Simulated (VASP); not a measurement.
# Sb3Au (Im-3m) in VASP: single point with r2SCAN

Aim: the single point of Sb3Au with r2SCAN.

All numbers are computed with VASP 6.6.1; they aren't measurements. Logs are shortened: lines on timing, memory, paths and dates and some standing lists are left out, and cuts for length are marked.

## (1) The cell of the first run

It takes space group Im-3m (No. 229, cubic). Conventional cell: a = 6.080 Å, b = 6.080 Å, c = 6.080 Å, α = 90.00°, β = 90.00°, γ = 90.00°. Within 4.0 Å of Sb (site symmetry 4/mmm) lie 4 Sb at 3.04 Å and 2 Au at 3.04 Å. Au (site symmetry m-3m) has 6 Sb at 3.04 Å within 4.0 Å.

## (2) Single point, r2SCAN

The input, POSCAR:

```
Sb3Au
1.0
   -3.0400000000      3.0400000000      3.0400000000
    3.0400000000     -3.0400000000      3.0400000000
    3.0400000000      3.0400000000     -3.0400000000
Sb Au
3 1
Direct
    0.0000000000      0.5000000000      0.5000000000
    0.5000000000      0.5000000000      0.0000000000
    0.5000000000      0.0000000000      0.5000000000
    0.0000000000      0.0000000000      0.0000000000
```

The input, INCAR.step1:

```
PREC     = Accurate       # precision mode
ENCUT    = 550            # plane-wave cutoff, eV
ISMEAR   = 1              # smearing method
SIGMA    = 0.05           # smearing width, eV
LREAL    = F              # projectors in reciprocal space
LASPH    = T              # aspherical terms in the spheres
NELM     = 120            # most SCF steps
NBANDS   = 21             # bands
GGA      = PE             # functional
ALGO     = Normal         # electronic algorithm
EDIFF    = 1E-5           # SCF threshold, eV
LWAVE    = T              # write WAVECAR
LCHARG   = F              # write CHGCAR
GGA_COMPAT= F
```

The input, INCAR.step2:

```
PREC     = Accurate       # precision mode
ENCUT    = 550            # plane-wave cutoff, eV
EDIFF    = 1E-6           # SCF threshold, eV
ISMEAR   = 1              # smearing method
SIGMA    = 0.05           # smearing width, eV
LREAL    = F              # projectors in reciprocal space
LASPH    = T              # aspherical terms in the spheres
NELM     = 120            # most SCF steps
ALGO     = Normal         # electronic algorithm
ISIF     = 2              # what is computed and relaxed
LWAVE    = F              # write WAVECAR
LCHARG   = F              # write CHGCAR
METAGGA  = R2SCAN         # meta-GGA
LMIXTAU  = T            
NBANDS   = 21             # bands
ISTART   = 1            
GGA_COMPAT= F
```

The input, KPOINTS:

```
regular mesh
0
Gamma
  5 5 5
```

Potentials or basis: VASP PAW PBE potentials, release 64 (Sb, Au).

Started as:

```bash
> cat potpaw_PBE.64/Sb/POTCAR potpaw_PBE.64/Au/POTCAR > POTCAR
> cp INCAR.step1 INCAR
> mpirun -np 1 vasp_std > vasp.out
> cp INCAR.step2 INCAR
> mpirun -np 1 vasp_std > vasp.out
```

OUTCAR:

```text
PREC = Accurate
   ENCUT = 550
   EDIFF = 1E-6
   ISMEAR = 1
   LREAL = F
   LASPH = T
   NELM = 120
   ISIF = 2
   METAGGA = R2SCAN
   ISTART = 1

 ion  position               nearest neighbor table
   1  0.000  0.500  0.500-   2 3.04   3 3.04   4 3.04   4 3.04   2 3.04   3 3.04
   2  0.500  0.500  0.000-   1 3.04   3 3.04   4 3.04   3 3.04   1 3.04   4 3.04
   3  0.500  0.000  0.500-   1 3.04   2 3.04   4 3.04   2 3.04   4 3.04   1 3.04
   4  0.000  0.000  0.000-   1 3.04   2 3.04   3 3.04   1 3.04   3 3.04   2 3.04

  LATTYP: Found a body centered cubic cell.
 ALAT       =     6.0800000000

  Lattice vectors:

 A1 = (  -3.0400000000,   3.0400000000,   3.0400000000)
 A2 = (   3.0400000000,  -3.0400000000,   3.0400000000)
 A3 = (   3.0400000000,   3.0400000000,  -3.0400000000)

Analysis of symmetry for initial positions (statically):
=====================================================================
 Subroutine PRICEL returns:
 Original cell was already a primitive cell.

 Routine SETGRP: Setting up the symmetry group for a
 body centered cubic supercell.

 Subroutine GETGRP returns: Found 48 space group operations
 (whereof 48 operations were pure point group operations)
 out of a pool of 48 trial point group operations.

The static configuration has the point symmetry O_h .

Analysis of symmetry for dynamics (positions and initial velocities):
=====================================================================
 Subroutine PRICEL returns:
 Original cell was already a primitive cell.

 Routine SETGRP: Setting up the symmetry group for a
 body centered cubic supercell.

 Subroutine GETGRP returns: Found 48 space group operations
 (whereof 48 operations were pure point group operations)
 out of a pool of 48 trial point group operations.

The dynamic configuration has the point symmetry O_h .

 Subroutine INISYM returns: Found 48 space group operations
 (whereof 48 operations are pure point group operations),
 and found     1 'primitive' translations

----------------------------------------------------------------------------------------

                                     Primitive cell

  volume of cell :     112.3779

  direct lattice vectors                    reciprocal lattice vectors
    -3.040000000  3.040000000  3.040000000     0.000000000  0.164473684  0.164473684
     3.040000000 -3.040000000  3.040000000     0.164473684  0.000000000  0.164473684
     3.040000000  3.040000000 -3.040000000     0.164473684  0.164473684  0.000000000

  length of vectors
     5.265434455  5.265434455  5.265434455     0.232600915  0.232600915  0.232600915

  position of ions in fractional coordinates (direct lattice)
     0.000000000  0.500000000  0.500000000
     0.500000000  0.500000000  0.000000000
     0.500000000  0.000000000  0.500000000
     0.000000000  0.000000000  0.000000000

  ion indices of the primitive-cell ions
   primitive index   ion index
                 1           1
                 2           2
                 3           3
                 4           4

----------------------------------------------------------------------------------------

 KPOINTS: regular mesh

Automatic generation of k-mesh.
 Grid dimensions read from file:
 generate k-points for:    5    5    5

 Generating k-lattice:

  Cartesian coordinates                     Fractional coordinates (reciprocal lattice)
     0.000000000  0.032894737  0.032894737     0.200000000  0.000000000  0.000000000
     0.032894737  0.000000000  0.032894737     0.000000000  0.200000000  0.000000000
     0.032894737  0.032894737  0.000000000     0.000000000  0.000000000  0.200000000

  Length of vectors
     0.046520183  0.046520183  0.046520183

  Shift w.r.t. Gamma in fractional coordinates (k-lattice)
     0.000000000  0.000000000  0.000000000

 Subroutine IBZKPT returns following result:
 ===========================================

 Found     10 irreducible k-points:

 Following reciprocal coordinates:
            Coordinates               Weight
  0.000000  0.000000  0.000000      1.000000
  0.200000  0.000000  0.000000     12.000000
  0.400000  0.000000  0.000000     12.000000
  0.200000  0.200000  0.000000     24.000000
  0.400000  0.200000  0.000000     24.000000
  0.200000  0.200000  0.200000      8.000000
 -0.200000  0.200000  0.200000      6.000000
 -0.400000  0.400000  0.200000     24.000000
 -0.400000 -0.400000  0.200000      8.000000
 -0.400000  0.400000  0.400000      6.000000
   k-points           NKPTS =     10   k-points in BZ     NKDIM =     10   number of bands    NBANDS=     21
   number of dos      NEDOS =    301   number of ions     NIONS =      4
   total plane-waves  NPLWV =  64000
   dimension x,y,z NGX =    40 NGY =   40 NGZ =   40
   dimension x,y,z NGXF=    80 NGYF=   80 NGZF=   80
   ions per type =               3   1
   NGX,Y,Z   is equivalent  to a cutoff of  12.63, 12.63, 12.63 a.u.
   NGXF,Y,Z  is equivalent  to a cutoff of  25.26, 25.26, 25.26 a.u.
 SYSTEM =  unknown system
   PREC   = accura    normal or accurate (medium, high low for compatibility)
   ISTART =      1    job   : 0-new  1-cont  2-samecut
   ICHARG =      0    charge: 1-file 2-atom 10-const
   ISPIN  =      1    spin polarized calculation?
   LNONCOLLINEAR =      F non collinear calculations
   LSORBIT =      F    spin-orbit coupling
   LASPH  =      T    aspherical Exc in radial PAW
   ENCUT  =  550.0 eV  40.42 Ry    6.36 a.u.  10.07 10.07 10.07*2*pi/ulx,y,z
   NELM   =    120;   NELMIN=  2; NELMDL=  0     # of ELM steps
   EDIFF  = 0.1E-05   stopping-criterion for ELM
   LREAL  =      F    real-space projection
   EDIFFG = 0.1E-04   stopping-criterion for IOM
   NSW    =      0    number of steps for IOM
   IBRION =     -1    ionic relax: 0-MD 1-quasi-New 2-CG
   NFREE  =      0    steps in history (QN), initial steepest desc. (CG)
   ISIF   =      2    stress and relaxation
   ISYM   =      2    0-nonsym 1-usesym 2-fastsym
   POTIM  = 0.5000    time-step for ionic-motion
   TEBEG  =    0.0;   TEEND  =   0.0 temperature during run
   PSTRESS=    0.0 pullay stress
   NELECT =      26.0000    total number of electrons
   NUPDOWN=      -1.0000    fix difference up-down
   EMIN   =  10.00;   EMAX   =-10.00  energy-range for DOS
   EFERMI =   0.00;   METHOD = LEGACY
   ISMEAR =     1;   SIGMA  =   0.05  broadening in eV -4-tet -1-fermi 0-gaus
   EFERMI_NEDOS =   21; number of points for ismear=-14 and -15
   IALGO  =     38    algorithm
   IMIX   =      4    mixing-type and parameters
     AMIX     =   0.40;   BMIX     =  1.00
     AMIX_MAG =   1.60;   BMIX_MAG =  1.00
  volume/ion in A,a.u.               =      28.09       189.59
  Fermi-wavevector in a.u.,A,eV,Ry     =   1.005015  1.899202 13.742623  1.010054
  Thomas-Fermi vector in A             =   2.137667
   LORBIT       =      0    0 simple, 1 ext, 2 COOP (PROOUT), +10 PAW based schemes
   METAGGA = R2SCAN    functional components
   LHFCALC =     F    Hartree Fock is set to
   AEXX    =    0.0000 exact exchange contribution
   IVDW    =     0    specifies the selected vdW correction
   LEPSILON=     F    determine dielectric tensor
   LRPA    =     F    only Hartree local field effects (RPA)
 non-spin polarized calculation
 Methfessel and Paxton  Order N= 1 SIGMA  =   0.05
  energy-cutoff  :      550.00
  volume of cell :      112.38
 maximum number of plane-waves:      3319
   NGX = 21   NGY = 21   NGZ = 21

 number of electron      26.0000003 magnetization

 Free energy of the ion-electron system (eV)
  ---------------------------------------------------
  ext. energy  EPLUGINS =         0.00000000
  ---------------------------------------------------
  free energy    TOTEN  =      -127.38298611 eV

  energy without entropy =     -127.38372115  energy(sigma->0) =     -127.38323113

 E-fermi :   6.3150     XC(G=0): -10.4327

 val. band max:        6.2379724703   @ k =   0.4000   0.2000   0.0000
 cond. band min:       6.3422514997   @ k =   0.2000   0.0000   0.0000
 fundamental gap:      0.1042790294
 Fermi energy:         6.3150403808

 k-point     1 :       0.0000    0.0000    0.0000
  band No.  band energies     occupation
      1      -5.7563      2.00000
      2      -1.0067      2.00000
      3      -1.0067      2.00000
      4       2.4747      2.00000
      5       2.4747      2.00000
      6       2.4747      2.00000
[... 13 lines left out ...]
     20      11.9292      0.00000
     21      11.9292      0.00000

 k-point     2 :       0.2000    0.0000    0.0000
  band No.  band energies     occupation
      1      -5.4593      2.00000
      2      -1.7639      2.00000
      3      -1.1579      2.00000
      4       2.0740      2.00000
      5       2.1962      2.00000
      6       2.4146      2.00000
[... 13 lines left out ...]
     20      12.0396      0.00000
     21      12.4220      0.00000

 k-point     3 :       0.4000    0.0000    0.0000
  band No.  band energies     occupation
      1      -4.6431      2.00000
      2      -3.1275      2.00000
      3      -1.3558      2.00000
      4       1.5282      2.00000
      5       1.7285      2.00000
      6       1.8243      2.00000
[... 13 lines left out ...]
     20      13.0812      0.00000
     21      13.2322      0.00000
[... 121 lines left out ...]
 k-point     9 :      -0.4000   -0.4000    0.2000
  band No.  band energies     occupation
      1      -3.8561      2.00000
      2      -3.8561      2.00000
      3      -1.4221      2.00000
      4       1.7875      2.00000
      5       1.7875      2.00000
      6       2.2395      2.00000
[... 13 lines left out ...]
     20      14.0433      0.00000
     21      14.0433      0.00000

 k-point    10 :      -0.4000    0.4000    0.4000
  band No.  band energies     occupation
      1      -4.0397      2.00000
      2      -3.6756      2.00000
      3      -0.8572      2.00000
      4       1.5194      2.00000
      5       1.5194      2.00000
      6       1.9126      2.00000
[... 13 lines left out ...]
     20      13.8252      0.00000
     21      13.8252      0.00000

------------------------ aborting loop because EDIFF is reached ----------------------------------------

  FORCE on cell =-STRESS in cart. coord.  units (eV):
  Direction    XX          YY          ZZ          XY          YZ          ZX
  --------------------------------------------------------------------------------------
  -------------------------------------------------------------------------------------
  Total       -3.2044189     -3.2044189     -3.2044189     -0.0000000      0.0000000     -0.0000000
  in kB      -45.6855779    -45.6855779    -45.6855779     -0.0000000      0.0000000     -0.0000000
  external PRESSURE =     -45.6855779 kB  Pullay stress =       0.0000000 kB

 VOLUME and BASIS-vectors are now :
 -----------------------------------------------------------------------------
  energy-cutoff  :      550.00
  volume of cell :      112.38
      direct lattice vectors                 reciprocal lattice vectors
    -3.040000000  3.040000000  3.040000000     0.000000000  0.164473684  0.164473684
     3.040000000 -3.040000000  3.040000000     0.164473684  0.000000000  0.164473684
     3.040000000  3.040000000 -3.040000000     0.164473684  0.164473684  0.000000000

 POSITION                                       TOTAL-FORCE (eV/Angst)
 -----------------------------------------------------------------------------------
      3.04000      0.00000      0.00000        -0.000000      0.000000      0.000000
      0.00000      0.00000      3.04000         0.000000      0.000000     -0.000000
      0.00000      3.04000      0.00000        -0.000000     -0.000000     -0.000000
      0.00000      0.00000      0.00000         0.000000     -0.000000     -0.000000
 -----------------------------------------------------------------------------------
    total drift:                               -0.000000      0.000000      0.000000

  FREE ENERGIE OF THE ION-ELECTRON SYSTEM (eV)
  ---------------------------------------------------
  free  energy   TOTEN  =      -127.3829861111 eV

  energy  without entropy=     -127.3837211547  energy(sigma->0) =     -127.38323113
```

It took 1.8 min on 1 thread of Intel Xeon 8259CL, shared host; peak memory 0.27 GiB.

What came out:

```yaml
Free_energy: -127.3830 eV
Pressure: -4.6 GPa
Band_gap_on_the_k_mesh: zero (bands 13 and 14 overlap by 2.83 eV)
```

Levels at points of the mesh, in eV from the Fermi level:
```csv
k point,band 11,band 12,band 13,band 14,band 15,band 16
"(0.00, 0.00, 0.00)",-3.18,-1.20,-1.20,-1.20,-0.78,4.43
```

Caveat: the cell stands under tension; the PAW data sets were made with another functional, which shifts forces and pressure a little; spin-orbit coupling is left out, which moves the levels of the heavy elements.

The gap in the log of VASP goes by the Fermi energy; the results here count the filled bands.